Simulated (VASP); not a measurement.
# SnAu (P6_3mc) in VASP: single point with r2SCAN

Aim: the single point of SnAu with r2SCAN.

Program: VASP 6.6.1. These are calculated values, not measurements. Logs are shortened: lines on timing, memory, paths and dates and some standing lists are left out, and cuts for length are marked.

### 1 The cell of the first run

Symmetry: P6_3mc, No. 186, hexagonal system. Conventional cell: a = 4.355 Å, b = 4.355 Å, c = 5.607 Å, α = 90.00°, β = 90.00°, γ = 120.00°. Sn (site symmetry 3m) has 6 Au at 2.84 to 2.92 Å and 6 Sn at 3.77 Å within 3.8 Å. Au (site symmetry 3m) has 2 Au at 2.80 Å and 6 Sn at 2.84 to 2.92 Å within 3.7 Å.

### 2 Single point, r2SCAN

Contents of POSCAR:

```
SnAu
1.0
    4.3553140819      0.0000000000      0.0000000000
   -2.1776570409      3.7718126364      0.0000000000
    0.0000000000      0.0000000000      5.6070169307
Sn Au
2 2
Direct
    0.3333333333      0.6666666667      0.2500000000
    0.6666666667      0.3333333333      0.7500000000
    0.0000000000      0.0000000000     -0.0133760966
    0.0000000000      0.0000000000      0.4866239034
```

Contents of INCAR.step1:

```
SYSTEM = SnAu
ALGO = Normal ; EDIFF = 1E-4
ENCUT = 520 ; GGA = PE
ISMEAR = 0 ; LASPH = .TRUE.
LCHARG = .FALSE. ; LREAL = .FALSE.
LWAVE = .TRUE. ; NBANDS = 33
NELM = 80 ; PREC = Accurate
SIGMA = 0.15
```

Contents of INCAR.step2:

```
SYSTEM = SnAu
ALGO = Normal ; EDIFF = 1E-7
ENCUT = 520 ; ISIF = 2
ISMEAR = 0 ; ISTART = 1
LASPH = .TRUE. ; LCHARG = .TRUE.
LELF = .TRUE. ; LMIXTAU = .TRUE.
LREAL = .FALSE. ; LVHAR = .TRUE.
LWAVE = .FALSE. ; METAGGA = R2SCAN
NBANDS = 33 ; NELM = 80
PREC = Accurate ; SIGMA = 0.15
```

Contents of KPOINTS:

```
k-points
0
G
  12 12 10
  0 0 0
```

Potentials or basis: VASP PAW PBE potentials, release 64 (Sn_d, Au).

Run with:

```bash
$ cat potpaw_PBE.64/Sn_d/POTCAR potpaw_PBE.64/Au/POTCAR > POTCAR
$ cp INCAR.step1 INCAR
$ mpirun -np 1 vasp_std > vasp.out
$ cp INCAR.step2 INCAR
$ mpirun -np 1 vasp_std > vasp.out
```

OUTCAR:

```text
SYSTEM = SnAu
   EDIFF = 1E-7
   ENCUT = 520
   ISIF = 2
   ISMEAR = 0
   ISTART = 1
   LASPH = .TRUE.
   LREAL = .FALSE.
   METAGGA = R2SCAN
   NELM = 80
   PREC = Accurate

 ion  position               nearest neighbor table
   1  0.333  0.667  0.250-   4 2.84   4 2.84   4 2.84   3 2.92   3 2.92   3 2.92
   2  0.667  0.333  0.750-   3 2.84   3 2.84   3 2.84   4 2.92   4 2.92   4 2.92
   3  0.000  0.000  0.987-   4 2.80   4 2.80   2 2.84   2 2.84   2 2.84   1 2.92   1 2.92   1 2.92

   4  0.000  0.000  0.487-   3 2.80   3 2.80   1 2.84   1 2.84   1 2.84   2 2.92   2 2.92   2 2.92

  LATTYP: Found a hexagonal cell.
 ALAT       =     4.3553140819
 C/A-ratio  =     1.2873966895

  Lattice vectors:

 A1 = (   4.3553140819,   0.0000000000,   0.0000000000)
 A2 = (  -2.1776570409,   3.7718126364,   0.0000000000)
 A3 = (   0.0000000000,   0.0000000000,   5.6070169307)

Analysis of symmetry for initial positions (statically):
=====================================================================
 Subroutine PRICEL returns:
 Original cell was already a primitive cell.

 Routine SETGRP: Setting up the symmetry group for a
 hexagonal supercell.

 Subroutine GETGRP returns: Found 12 space group operations
 (whereof  6 operations were pure point group operations)
 out of a pool of 24 trial point group operations.

The static configuration has the point symmetry C_3v.
 The point group associated with its full space group is C_6v.

Analysis of symmetry for dynamics (positions and initial velocities):
=====================================================================
 Subroutine PRICEL returns:
 Original cell was already a primitive cell.

 Routine SETGRP: Setting up the symmetry group for a
 hexagonal supercell.

 Subroutine GETGRP returns: Found 12 space group operations
 (whereof  6 operations were pure point group operations)
 out of a pool of 24 trial point group operations.

The dynamic configuration has the point symmetry C_3v.
 The point group associated with its full space group is C_6v.

 Subroutine INISYM returns: Found 12 space group operations
 (whereof  6 operations are pure point group operations),
 and found     1 'primitive' translations

----------------------------------------------------------------------------------------

[... 86 lines left out ...]
 SYSTEM =  SnAu
   PREC   = accura    normal or accurate (medium, high low for compatibility)
   ISTART =      1    job   : 0-new  1-cont  2-samecut
   ICHARG =      0    charge: 1-file 2-atom 10-const
   ISPIN  =      1    spin polarized calculation?
   LNONCOLLINEAR =      F non collinear calculations
   LSORBIT =      F    spin-orbit coupling
   LASPH  =      T    aspherical Exc in radial PAW
   ENCUT  =  520.0 eV  38.22 Ry    6.18 a.u.   8.10  8.10 10.43*2*pi/ulx,y,z
   NELM   =     80;   NELMIN=  2; NELMDL=  0     # of ELM steps
   EDIFF  = 0.1E-06   stopping-criterion for ELM
   LREAL  =      F    real-space projection
   EDIFFG = 0.1E-05   stopping-criterion for IOM
   NSW    =      0    number of steps for IOM
   IBRION =     -1    ionic relax: 0-MD 1-quasi-New 2-CG
   NFREE  =      0    steps in history (QN), initial steepest desc. (CG)
   ISIF   =      2    stress and relaxation
   ISYM   =      2    0-nonsym 1-usesym 2-fastsym
   POTIM  = 0.5000    time-step for ionic-motion
   TEBEG  =    0.0;   TEEND  =   0.0 temperature during run
   PSTRESS=    0.0 pullay stress
   NELECT =      50.0000    total number of electrons
   NUPDOWN=      -1.0000    fix difference up-down
   EMIN   =  10.00;   EMAX   =-10.00  energy-range for DOS
   EFERMI =   0.00;   METHOD = LEGACY
   ISMEAR =     0;   SIGMA  =   0.15  broadening in eV -4-tet -1-fermi 0-gaus
   EFERMI_NEDOS =   21; number of points for ismear=-14 and -15
   IALGO  =     38    algorithm
   IMIX   =      4    mixing-type and parameters
     AMIX     =   0.40;   BMIX     =  1.00
     AMIX_MAG =   1.60;   BMIX_MAG =  1.00
  volume/ion in A,a.u.               =      23.03       155.40
  Fermi-wavevector in a.u.,A,eV,Ry     =   1.335460  2.523654 24.265371  1.783454
  Thomas-Fermi vector in A             =   2.464163
   LORBIT       =      0    0 simple, 1 ext, 2 COOP (PROOUT), +10 PAW based schemes
   METAGGA = R2SCAN    functional components
   LHFCALC =     F    Hartree Fock is set to
   AEXX    =    0.0000 exact exchange contribution
   IVDW    =     0    specifies the selected vdW correction
   LEPSILON=     F    determine dielectric tensor
   LRPA    =     F    only Hartree local field effects (RPA)
 non-spin polarized calculation
 Gauss-broadening in eV      SIGMA  =   0.15
  energy-cutoff  :      520.00
  volume of cell :       92.11
 maximum number of plane-waves:      2500
   NGX = 17   NGY = 17   NGZ = 21

 number of electron      50.0000014 magnetization

 Free energy of the ion-electron system (eV)
  ---------------------------------------------------
  ext. energy  EPLUGINS =         0.00000000
  ---------------------------------------------------
  free energy    TOTEN  =      -151.21355068 eV

  energy without entropy =     -151.19828223  energy(sigma->0) =     -151.20591646

 E-fermi :   8.1743     XC(G=0): -11.8260

 val. band max:        8.1471908988   @ k =   0.3333   0.0833   0.5000
 cond. band min:       8.1764951338   @ k =   0.0833  -0.0000   0.0000
 fundamental gap:      0.0293042351
 Fermi energy:         8.1742603556

 k-point     1 :       0.0000    0.0000    0.0000
  band No.  band energies     occupation
      1     -14.1720      2.00000
      2     -14.1720      2.00000
      3     -14.1498      2.00000
      4     -14.1497      2.00000
      5     -14.1431      2.00000
      6     -14.1431      2.00000
[... 853 lines left out ...]
     32      14.5323      0.00000
     33      16.3443      0.00000

 [... further k-points ...]
[... 5 lines left out ...]
  --------------------------------------------------------------------------------------
  -------------------------------------------------------------------------------------
  Total        0.0821943      0.0821943      0.0829355      0.0000000      0.0000000     -0.0000000
  in kB        1.4297193      1.4297193      1.4426121      0.0000000      0.0000000     -0.0000000
  external PRESSURE =       1.4340169 kB  Pullay stress =       0.0000000 kB

 VOLUME and BASIS-vectors are now :
 -----------------------------------------------------------------------------
  energy-cutoff  :      520.00
  volume of cell :       92.11
      direct lattice vectors                 reciprocal lattice vectors
     4.355314082  0.000000000  0.000000000     0.229604566  0.132562258  0.000000000
    -2.177657041  3.771812636  0.000000000     0.000000000  0.265124516  0.000000000
     0.000000000  0.000000000  5.607016931     0.000000000  0.000000000  0.178347954

 POSITION                                       TOTAL-FORCE (eV/Angst)
 -----------------------------------------------------------------------------------
     -0.00000      2.51454      1.40175        -0.000000      0.000000     -0.155803
      2.17766      1.25727      4.20526         0.000000     -0.000000     -0.155803
      0.00000      0.00000      5.53202        -0.000000     -0.000000      0.155803
      0.00000      0.00000      2.72851         0.000000      0.000000      0.155803
 -----------------------------------------------------------------------------------
    total drift:                               -0.000000      0.000000      0.000427

  FREE ENERGIE OF THE ION-ELECTRON SYSTEM (eV)
  ---------------------------------------------------
  free  energy   TOTEN  =      -151.2135506770 eV

  energy  without entropy=     -151.1982822349  energy(sigma->0) =     -151.20591646
```

OUTCAR.step1:

```text
SYSTEM = SnAu
   EDIFF = 1E-4
   ENCUT = 520
   GGA = PE
   ISMEAR = 0
   LASPH = .TRUE.
   LREAL = .FALSE.
   NELM = 80
[... 1094 lines left out ...]
      2.17766      1.25727      4.20526         0.000000     -0.000000     -0.162482
      0.00000      0.00000      5.53202         0.000000      0.000000      0.162482
      0.00000      0.00000      2.72851         0.000000     -0.000000      0.162482
 -----------------------------------------------------------------------------------
    total drift:                                0.000000      0.000000     -0.000488

  FREE ENERGIE OF THE ION-ELECTRON SYSTEM (eV)
  ---------------------------------------------------
  free  energy   TOTEN  =       -14.8422947869 eV

  energy  without entropy=      -14.8264092608  energy(sigma->0) =      -14.83435202
```

OSZICAR.step1:

```text
N       E                     dE             d eps       ncg     rms          rms(c)
DAV:   1     0.496238973172E+03    0.49624E+03   -0.24127E+04  8136   0.217E+03
DAV:   2     0.442639945370E+02   -0.45197E+03   -0.43132E+03  7564   0.571E+02
DAV:   3    -0.137014284162E+02   -0.57965E+02   -0.56370E+02  8634   0.165E+02
DAV:   4    -0.158690917172E+02   -0.21677E+01   -0.21580E+01  8587   0.338E+01
DAV:   5    -0.159327400605E+02   -0.63648E-01   -0.63635E-01 10087   0.604E+00    0.101E+01
DAV:   6    -0.149013389862E+02    0.10314E+01   -0.40880E+00  8227   0.131E+01    0.725E+00
DAV:   7    -0.148611567970E+02    0.40182E-01   -0.19997E-01  8372   0.345E+00    0.402E+00
DAV:   8    -0.148435667006E+02    0.17590E-01   -0.45688E-02  9384   0.192E+00    0.300E-01
DAV:   9    -0.148422667997E+02    0.12999E-02   -0.60083E-03  9413   0.794E-01    0.135E-01
DAV:  10    -0.148422859494E+02   -0.19150E-04   -0.11669E-03  9115   0.312E-01    0.386E-02
DAV:  11    -0.148422947869E+02   -0.88375E-05   -0.38652E-05  4790   0.607E-02
   1 F= -.14842295E+02 E0= -.14834352E+02  d E =-.158855E-01
```

Wall time 16 min (1 thread of AMD EPYC 7R13 (Zen 3), shared host); peak memory 0.39 GiB.

What came out:

- Free energy: -151.2136 eV
- Pressure: 0.1 GPa
- Largest force: 0.156 eV/Å
- Band gap on the k mesh: zero (bands 25 and 26 overlap by 4.96 eV)

Forces on the atoms (eV/Å):
```
Sn   0.000  0.000 -0.156
Sn   0.000  0.000 -0.156
Au   0.000  0.000  0.156
Au   0.000  0.000  0.156
```

Caveat: the cell differs from its parent crystal (all Au atoms moved +0.075 Å, as atom 3 towards its neighbour atom 4 (Au) at 2.804 Å); the PAW data sets were made with another functional, which shifts forces and pressure a little; spin-orbit coupling is left out, which moves the levels of the heavy elements.

The gap in the log of VASP goes by the Fermi energy; the results here count the filled bands.